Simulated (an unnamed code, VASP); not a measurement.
# AgI in two plane-wave programs, part 2 of 2

Wanted: the spread between two codes on one cell, functional and k mesh.  The cell comes out of the VASP series on this material, whose earlier steps may have relaxed, scaled or displaced it; both programs get it as it stands.

VASP 6.6.1 and the unnamed code.

So far. Step 3 (unnamed code: single point, LDA): The run ends at a pressure of -5.22 GPa.

## 6. VASP: single point, LDA, spin-orbit coupling

Level of this step: LDA, spin-orbit coupling; plane waves and PAW (Ag, I) (VASP).

With cell and atoms fixed, the geometry can't cause a difference; cores, projectors, grids and the points listed under the comparison can.

Input file INCAR:

```
SYSTEM = AgI
PREC = Accurate
ENCUT = 400
EDIFF = 1E-08
NELM = 100
ISMEAR = 0
SIGMA = 0.02
LREAL = .FALSE.
ALGO = Normal
GGA = CA
LNONCOLLINEAR = .TRUE.
MAGMOM = 0 0 0 0 0 0
NBANDS = 30
GGA_COMPAT = .FALSE.
LASPH = .TRUE.
LSORBIT = .TRUE.
LMAXMIX = 4
LORBIT = 11
LWAVE = .FALSE.
LCHARG = .FALSE.
KPAR = 4
```

Input file POSCAR:

```
AgI
1.0
    0.0000000000      3.0845000000      3.0845000000
    3.0845000000      0.0000000000      3.0845000000
    3.0845000000      3.0845000000      0.0000000000
Ag I
1 1
Direct
    0.0000000000      0.0000000000      0.0000000000
    0.5000000000      0.5000000000      0.5000000000
```

Input file KPOINTS:

```
Automatic mesh
0
Gamma
8 8 8
0 0 0
```

Input file KPOINTS_OPT:

```
points round the band edges
26
Reciprocal
  0.5000000000   0.5000000000   0.5000000000 1
  0.5000000000   0.0000000000   0.5000000000 1
  0.5000000000   0.4960726926   0.4960726926 1
  0.5000000000   0.5039273074   0.5039273074 1
  0.4960726926   0.5000000000   0.4960726926 1
  0.5039273074   0.5000000000   0.5039273074 1
  0.4960726926   0.4960726926   0.5000000000 1
  0.5039273074   0.5039273074   0.5000000000 1
  0.5000000000   0.4852725973   0.4852725973 1
  0.5000000000   0.5147274027   0.5147274027 1
  0.4852725973   0.5000000000   0.4852725973 1
  0.5147274027   0.5000000000   0.5147274027 1
  0.4852725973   0.4852725973   0.5000000000 1
  0.5147274027   0.5147274027   0.5000000000 1
  0.5000000000  -0.0039273074   0.4960726926 1
  0.5000000000   0.0039273074   0.5039273074 1
  0.4960726926   0.0000000000   0.4960726926 1
  0.5039273074   0.0000000000   0.5039273074 1
  0.4960726926  -0.0039273074   0.5000000000 1
  0.5039273074   0.0039273074   0.5000000000 1
  0.5000000000  -0.0147274027   0.4852725973 1
  0.5000000000   0.0147274027   0.5147274027 1
  0.4852725973   0.0000000000   0.4852725973 1
  0.5147274027   0.0000000000   0.5147274027 1
  0.4852725973  -0.0147274027   0.5000000000 1
  0.5147274027   0.0147274027   0.5000000000 1
```

PAW data sets: Ag and I (LDA family, release 64).

Run with:

```
mpirun -np 4 vasp_ncl
```

Numbers of over 12 decimals in the logs are rounded to 6 here.

The program printed:

```text
[... set-up lines as in an earlier step ...]
 entering main loop
       N       E                     dE             d eps       ncg     rms          rms(c)
DAV:   1     0.859155630371E+02    0.85916E+02   -0.67014E+03  1764   0.841E+02
DAV:   2    -0.213592347544E+01   -0.88051E+02   -0.83613E+02  1976   0.200E+02
DAV:   3    -0.611421535975E+01   -0.39783E+01   -0.39499E+01  2052   0.416E+01
DAV:   4    -0.617703684136E+01   -0.62821E-01   -0.62812E-01  2192   0.533E+00
[...]
DAV:  12    -0.607751598054E+01   -0.90904E-06   -0.18539E-06  1976   0.128E-02    0.667E-03
DAV:  13    -0.607751577122E+01    0.20932E-06   -0.35714E-07  1896   0.534E-03    0.333E-03
DAV:  14    -0.607751577086E+01    0.35857E-09   -0.41000E-08  2004   0.122E-03
   1 F= -.60775158E+01 E0= -.60775158E+01  d E =-.338579E-12  mag=     0.0000     0.0000     0.0000
 Start KPOINTS_OPT (optional k-point list driver)
k-point batch [1-26\26]
       N       E                     dE             ncg
DAV:   1     0.261291639630E+04   -0.95723E+04     1568
DAV:   2     0.329126638733E+03   -0.22838E+04     1762
DAV:   3     0.229221191052E+03   -0.99905E+02     1902
DAV:   4     0.227730791366E+03   -0.14904E+01     1926
[...]
DAV:   8     0.227715343957E+03   -0.93568E-06     1752
DAV:   9     0.227715343912E+03   -0.44859E-07     1512
DAV:  10     0.227715343909E+03   -0.26684E-08     1262
```

OUTCAR, selected parts (step 6):

```text
  Total       -1.9268739     -1.9268739     -1.9268739      0.0000000      0.0000000     -0.0000000
  in kB      -52.5992495    -52.5992495    -52.5992495      0.0000000      0.0000000     -0.0000000
  external PRESSURE =     -52.5992495 kB  Pullay stress =       0.0000000 kB

 POSITION                                       TOTAL-FORCE (eV/Angst)
 -----------------------------------------------------------------------------------
      0.00000      0.00000      0.00000         0.000000      0.000000      0.000000
      3.08450      3.08450      3.08450        -0.000000     -0.000000     -0.000000
 -----------------------------------------------------------------------------------
    total drift:                               -0.000000      0.000000      0.000000

  FREE ENERGIE OF THE ION-ELECTRON SYSTEM (eV)
  ---------------------------------------------------
  free  energy   TOTEN  =        -6.0775157709 eV

  energy  without entropy=       -6.0775157709  energy(sigma->0) =       -6.07751577

 magnetization (x)
# of ion       s       p       d       tot
------------------------------------------
    1        0.000   0.000  -0.000   0.000
    2        0.000   0.000   0.000   0.000
--------------------------------------------------
tot          0.000   0.000  -0.000   0.000

 magnetization (y)
# of ion       s       p       d       tot
------------------------------------------
    1        0.000  -0.000   0.000   0.000
    2        0.000   0.000   0.000   0.000
--------------------------------------------------
tot          0.000  -0.000   0.000   0.000

 magnetization (z)
# of ion       s       p       d       tot
------------------------------------------
    1        0.000   0.000   0.000   0.000
    2        0.000   0.000   0.000   0.000
--------------------------------------------------
tot          0.000   0.000   0.000   0.000

[... 1 part as in an earlier step ...]

[... 2 further parts left out ...]
[key lines of the parts left out:]
E-fermi :   4.6581
```

The run ends at a pressure of -5.26 GPa.

## 7. The unnamed code: single point, LDA, spin-orbit coupling

The same cell, functional (in two slightly different forms), mesh and smearing now go to the unnamed code, which takes its cutoff from its data sets.

The cell comes out of the VASP series on this material, whose earlier steps may have relaxed, scaled or displaced it; both programs get it as it stands.

Input file input.yaml:

```yaml
crystal:
  lattice:
    - [0.0, 3.0845, 3.0845]
    - [3.0845, 0.0, 3.0845]
    - [3.0845, 3.0845, 0.0]
  atoms:
    - { symbol: Ag, position: [0.0, 0.0, 0.0] }
    - { symbol: I, position: [0.5, 0.5, 0.5] }
hamiltonian:
  xc: lda
  pseudopotentials: { kind: paw_fr }
magnetization:
  noncollinear: true
  spin_orbit: true
kpoints:
  mp_grid: { grid: [8, 8, 8] }
scf:
  occupations: { method: gaussian, width: 0.02 }
  n_extra_bands: 8
output:
  forces: true
  stress: true
  eigenvalues: true
```

Run with:

```
dft run input.yaml --threads 2 --pin off --max-ram 4608MiB --backend cpu --events-out ev --progress --plain --runs-dir out
```

The program printed:

```text
[...]
non-collinear run that drives no moment, with spin-orbit: no starting moment large enough to seed its density (crystal.atoms[].spin), no starting occupations that ask for one, no magnetisation constraint and no magnetic field, so the semilocal B_xc is pinned to zero
Crystal: 2 atoms, lattice volume = 58.693 Å³
Basis set: ecut = 420 eV, 1139 PW (Γ)
[...]
k-point 1: bands = [... 32 lower, 7.2788, 7.2788, 7.7731, 7.7731, 10.1278, 10.1278, 15.4808, 15.4808, ... 4 higher]
  k-point 2: bands = [... 32 lower, 7.6407, 7.6407, 8.1912, 8.1912, 11.3272, 11.3272, 14.3854, 14.3854, ... 4 higher]
  k-point 28: bands = [... 32 lower, 6.2048, 6.2048, 6.5957, 6.5957, 11.4035, 11.4035, 14.2931, 14.2931, ... 4 higher]
[key lines of the parts left out:]
SCF converged after 7 iterations
Magnetization: |M| = 0.0000 μB,  M = (+0.0000, +0.0000, +0.0000) μB
Free energy (F): -14819.288438 eV
Fermi energy:    8.880559 eV
P = ⅓ Tr σ = -5.1503 GPa (-51.503 kbar)
```

Run time: 9.5 s. Hardware: 2 threads of Arm Neoverse N1, shared host; peak memory 0.49 GiB.

The run ends at a pressure of -5.15 GPa.

## 8. Differences

What differs besides the data sets and the points named for the pairs above, as far as they apply: spin-orbit coupling enters by fully relativistic files in the unnamed code and inside the spheres in VASP; the data sets hold 36 valence electrons in the unnamed code (fully relativistic PAW (standard-fr) files) and 18 in VASP. Total energies have different zeros and are not compared.

Compared:

```
              quantity  unnamed  VASP  difference
        pressure (GPa)   -5.15  -5.26       +0.11
gap on the k mesh (eV)   0.264  0.288      -0.024
```

The unnamed code's pressure holds a Pulay correction of 0.03 GPa; VASP's holds none.

## 9. VASP: band structure, LDA

Levels along a path test the potential and the projectors away from the mesh points.

Input file INCAR:

```
SYSTEM = AgI
PREC = Accurate
ENCUT = 400
EDIFF = 1E-06
NELM = 100
ISMEAR = 0
SIGMA = 0.02
LREAL = .FALSE.
ALGO = Normal
GGA = CA
NBANDS = 21
LASPH = .TRUE.
LORBIT = 11
LWAVE = .FALSE.
LCHARG = .FALSE.
KPAR = 4
ISIF = 2
```

POSCAR is that of step 6.

KPOINTS is that of step 6.

Input file KPOINTS_OPT:

```
Line mode
16
Line-mode
Reciprocal
  0.00000000   0.00000000   0.00000000 GAMMA
  0.50000000   0.00000000   0.50000000 X

  0.50000000   0.00000000   0.50000000 X
  0.50000000   0.25000000   0.75000000 W

  0.50000000   0.25000000   0.75000000 W
  0.37500000   0.37500000   0.75000000 K

  0.37500000   0.37500000   0.75000000 K
  0.00000000   0.00000000   0.00000000 GAMMA

  0.00000000   0.00000000   0.00000000 GAMMA
  0.50000000   0.50000000   0.50000000 L

  0.50000000   0.50000000   0.50000000 L
  0.62500000   0.25000000   0.62500000 U

  0.62500000   0.25000000   0.62500000 U
  0.50000000   0.25000000   0.75000000 W

  0.50000000   0.25000000   0.75000000 W
  0.50000000   0.50000000   0.50000000 L

  0.50000000   0.50000000   0.50000000 L
  0.37500000   0.37500000   0.75000000 K

  0.62500000   0.25000000   0.62500000 U
  0.50000000   0.00000000   0.50000000 X
```

Run with:

```
mpirun -np 4 vasp_std
```

The program printed:

```text
[... set-up lines as in an earlier step ...]
 entering main loop
       N       E                     dE             d eps       ncg     rms          rms(c)
DAV:   1     0.803514020002E+02    0.80351E+02   -0.63885E+03  1242   0.586E+02
DAV:   2    -0.287840636069E+01   -0.83230E+02   -0.76923E+02  1424   0.152E+02
DAV:   3    -0.597201449483E+01   -0.30936E+01   -0.30766E+01  1454   0.290E+01
DAV:   4    -0.601225657391E+01   -0.40242E-01   -0.40237E-01  1476   0.336E+00
[...]
DAV:   9    -0.591260195449E+01    0.53804E-04   -0.80996E-05  1647   0.102E-01    0.398E-02
DAV:  10    -0.591260339683E+01   -0.14423E-05   -0.11137E-05  1393   0.257E-02    0.110E-02
DAV:  11    -0.591260380088E+01   -0.40405E-06   -0.14600E-06  1400   0.669E-03
   1 F= -.59126038E+01 E0= -.59126038E+01  d E =-.116342E-18
 Start KPOINTS_OPT (optional k-point list driver)
k-point batch [1-29\160]
       N       E                     dE             ncg
DAV:   1     0.266876551735E+04   -0.88090E+04     1258
DAV:   2     0.315099568755E+03   -0.23537E+04     1391
DAV:   3     0.234754532633E+03   -0.80345E+02     1444
DAV:   4     0.233700974348E+03   -0.10536E+01     1602
DAV:   5     0.233686993461E+03   -0.13981E-01     1510
DAV:   6     0.233686600916E+03   -0.39254E-03     1513
DAV:   7     0.233686588917E+03   -0.11999E-04     1398
DAV:   8     0.233686588585E+03   -0.33230E-06     1000
[...]
k-point batch [146-160\160]
       N       E                     dE             ncg
DAV:   1     0.825906688379E+04   -0.65383E+04      654
DAV:   2     0.705564279179E+04   -0.12034E+04      713
DAV:   3     0.701427477788E+04   -0.41368E+02      776
DAV:   4     0.701371474353E+04   -0.56003E+00      840
DAV:   5     0.701370860289E+04   -0.61406E-02      815
DAV:   6     0.701370842938E+04   -0.17351E-03      790
DAV:   7     0.701370842362E+04   -0.57631E-05      752
DAV:   8     0.701370842344E+04   -0.17664E-06      516
```

OUTCAR, selected parts (step 9):

```text
  Total       -1.9479965     -1.9479965     -1.9479965      0.0000000     -0.0000000      0.0000000
  in kB      -53.1758491    -53.1758491    -53.1758491      0.0000000     -0.0000000      0.0000000
  external PRESSURE =     -53.1758491 kB  Pullay stress =       0.0000000 kB

 POSITION                                       TOTAL-FORCE (eV/Angst)
 -----------------------------------------------------------------------------------
      0.00000      0.00000      0.00000        -0.000000      0.000000     -0.000000
      3.08450      3.08450      3.08450         0.000000     -0.000000      0.000000
 -----------------------------------------------------------------------------------
    total drift:                                0.000000      0.000000      0.000000

  FREE ENERGIE OF THE ION-ELECTRON SYSTEM (eV)
  ---------------------------------------------------
  free  energy   TOTEN  =        -5.9126038009 eV

  energy  without entropy=       -5.9126038009  energy(sigma->0) =       -5.91260380

[... 1 part as in an earlier step ...]

[... 2 further parts left out ...]
[key lines of the parts left out:]
E-fermi :   4.4372
```

The run ends at a pressure of -5.32 GPa.

## 10. The unnamed code: band structure, LDA

The same cell, functional (in two slightly different forms), mesh and smearing now go to the unnamed code, which takes its cutoff from its data sets.

The cell comes out of the VASP series on this material, whose earlier steps may have relaxed, scaled or displaced it; both programs get it as it stands.

Input file input.yaml:

```yaml
crystal:
  lattice:
    - [0.0, 3.0845, 3.0845]
    - [3.0845, 0.0, 3.0845]
    - [3.0845, 3.0845, 0.0]
  atoms:
    - { symbol: Ag, position: [0.0, 0.0, 0.0] }
    - { symbol: I, position: [0.5, 0.5, 0.5] }
hamiltonian:
  xc: lda
  pseudopotentials: { kind: paw }
kpoints:
  mp_grid: { grid: [8, 8, 8] }
  band_path:
    path:
      - [0.0, 0.0, 0.0]
      - [0.16667, 0.0, 0.16667]
      - [0.33333, 0.0, 0.33333]
      - [0.5, 0.0, 0.5]
      - [0.5, 0.08333, 0.58333]
      - [0.5, 0.18333, 0.68333]
      - [0.5, 0.25, 0.75]
      - [0.45, 0.3, 0.75]
      - [0.40833, 0.34167, 0.75]
      - [0.35, 0.35, 0.7]
      - [0.225, 0.225, 0.45]
      - [0.075, 0.075, 0.15]
      - [0.03333, 0.03333, 0.03333]
      - [0.23333, 0.23333, 0.23333]
      - [0.4, 0.4, 0.4]
      - [0.5, 0.5, 0.5]
      - [0.51667, 0.46667, 0.51667]
      - [0.55833, 0.38333, 0.55833]
      - [0.60833, 0.28333, 0.60833]
      - [0.60833, 0.25, 0.64167]
      - [0.55833, 0.25, 0.69167]
      - [0.51667, 0.25, 0.73333]
      - [0.5, 0.3, 0.7]
      - [0.5, 0.38333, 0.61667]
      - [0.5, 0.48333, 0.51667]
      - [0.475, 0.475, 0.55]
      - [0.425, 0.425, 0.65]
      - [0.38333, 0.38333, 0.73333]
      - [0.59167, 0.18333, 0.59167]
      - [0.55, 0.1, 0.55]
      - [0.5, 0.0, 0.5]
    npoints: 1
scf:
  occupations: { method: gaussian, width: 0.02 }
  n_extra_bands: 7
output:
  forces: true
  stress: true
  eigenvalues: true
  write_density: true
  write_potential: true
  elf: true
  volumetric_format: npy
```

Run with:

```
dft run input.yaml --threads 2 --pin off --max-ram 4608MiB --backend cpu --events-out ev --progress --plain --runs-dir out
```

The program printed:

```text
[...]
Crystal: 2 atoms, lattice volume = 58.693 Å³
Basis set: ecut = 420 eV, 1139 PW (Γ)
Bands: 25, of which v1, the nominal top of the filled ones, is band 18 counted from 1 (17 counted from 0)
Symmetry: 48 space group operations
[...]
k-points: 29 of 512
[...]
k-point 0: bands = [... 14 lower, 5.3906, 7.2131, 7.2131, 7.2131, 9.2048, 16.6799, 16.6799, 16.6799, ... 3 higher]
  k-point 1: bands = [... 14 lower, 5.4155, 6.4894, 7.4418, 7.4418, 10.1041, 15.5085, 16.2338, 16.2338, ... 3 higher]
  k-point 2: bands = [... 14 lower, 5.4866, 5.9508, 7.9059, 7.9059, 11.3099, 14.4199, 15.0384, 15.0384, ... 3 higher]
  k-point 28: bands = [... 14 lower, 5.7302, 5.9919, 5.9919, 6.5649, 11.4167, 14.3025, 15.4058, 15.4058, ... 3 higher]
[key lines of the parts left out:]
SCF converged after 6 iterations
Free energy (F): -14814.097609 eV
Fermi energy:    8.751606 eV
P = ⅓ Tr σ = -5.2201 GPa (-52.201 kbar)
```

It took 3.4 s on 2 threads; peak memory 0.31 GiB.

## 11. Comparison

Both answers:

```
                     quantity  unnamed  VASP  difference
               pressure (GPa)   -5.22  -5.32       +0.10
gap over the path points (eV)   0.518  0.539      -0.020
```

Levels at points of the path, from each program's valence-band top (eV; 4 filled, then empty):

```
k (reciprocal lattice)                                 unnamed                                    VASP
     0.000 0.000 0.000  -3.10 -1.28 -1.28 -1.28 0.71 8.19 8.19  -3.12 -1.27 -1.27 -1.27 0.75 8.12 8.12
     0.167 0.000 0.167  -3.12 -1.71 -1.42 -1.42 2.52 6.01 6.85  -3.14 -1.71 -1.41 -1.41 2.55 6.00 6.82
     0.333 0.000 0.333  -3.05 -2.04 -1.89 -1.89 1.60 5.89 7.14  -3.06 -2.04 -1.89 -1.89 1.61 5.86 7.14
     0.500 0.000 0.500  -2.82 -2.67 -2.34 -2.34 0.52 5.58 9.00  -2.84 -2.69 -2.33 -2.33 0.54 5.56 9.01
     0.500 0.083 0.583  -2.77 -2.75 -2.34 -2.12 0.99 5.73 8.60  -2.79 -2.76 -2.34 -2.12 1.01 5.71 8.60
     0.500 0.183 0.683  -2.76 -2.62 -2.41 -1.95 2.35 6.31 6.53  -2.78 -2.63 -2.41 -1.95 2.36 6.29 6.52
     0.500 0.250 0.750  -2.76 -2.50 -2.50 -1.93 2.92 5.81 6.91  -2.78 -2.51 -2.51 -1.93 2.94 5.80 6.89
     0.450 0.300 0.750  -2.83 -2.55 -2.40 -1.71 2.58 5.97 6.78  -2.85 -2.56 -2.41 -1.72 2.60 5.96 6.75
     0.408 0.342 0.750  -2.85 -2.56 -2.37 -1.37 2.11 5.98 7.35  -2.87 -2.58 -2.38 -1.38 2.12 5.96 7.33
     0.350 0.350 0.700  -2.87 -2.46 -2.37 -0.97 2.33 5.90 7.25  -2.89 -2.47 -2.38 -0.97 2.35 5.89 7.23
```

Among the levels compared (up to four filled and three empty ones at each point), filled levels agree within 18 meV and empty ones within 63 meV. The unnamed code's pressure holds a Pulay correction of 0.03 GPa; VASP's holds none.

## 12. Looking for the cause

An all-electron run, which needs no data sets, serves as referee.

```
                              run  difference in gap over the path points (eV)
                         as above                                       -0.020
The unnamed code's all-electron LAPW method                                       -0.023
```

The further unnamed-code run took 13 s on 2 threads of Arm Neoverse N1, shared host.

## 13. Results

```
difference in gap on the k mesh (single point, LDA)                      : -0.020 eV
difference in gap on the k mesh (single point, LDA, spin-orbit coupling) : -0.024 eV
difference in gap over the path points (band structure, LDA)             : -0.020 eV
```

In words: The difference in gap on the k mesh is -0.024 eV (single point, LDA, spin-orbit coupling), within the 0.08 eV picked in this series as the mark of a large difference. For single point, LDA: no further run halves the difference in gap on the k mesh; only the unnamed code's side was varied. The all-electron run, which needs no data set, lies 0.023 eV from VASP and 0.0022 eV from the unnamed code's PAW result, so it sides with the unnamed code. For band structure, LDA: no further run halves the difference in gap over the path points; only the unnamed code's side was varied. 3 further runs on this material are not shown. How closely two codes agree says nothing of how well the functional describes the real material.

[Lines on the potential files, build, host, timing and source positions are cut from VASP's logs without a mark.]

[Logs are printed without paths, hosts, clocks, repeated set-up lines and the standing remarks that a program may print on its own settings, such as how far it seeks lower states.]

[Hosts, paths, dates, database ids (printed as entryN), source tags and the programs' standing remarks are cut or masked in the printed files.]
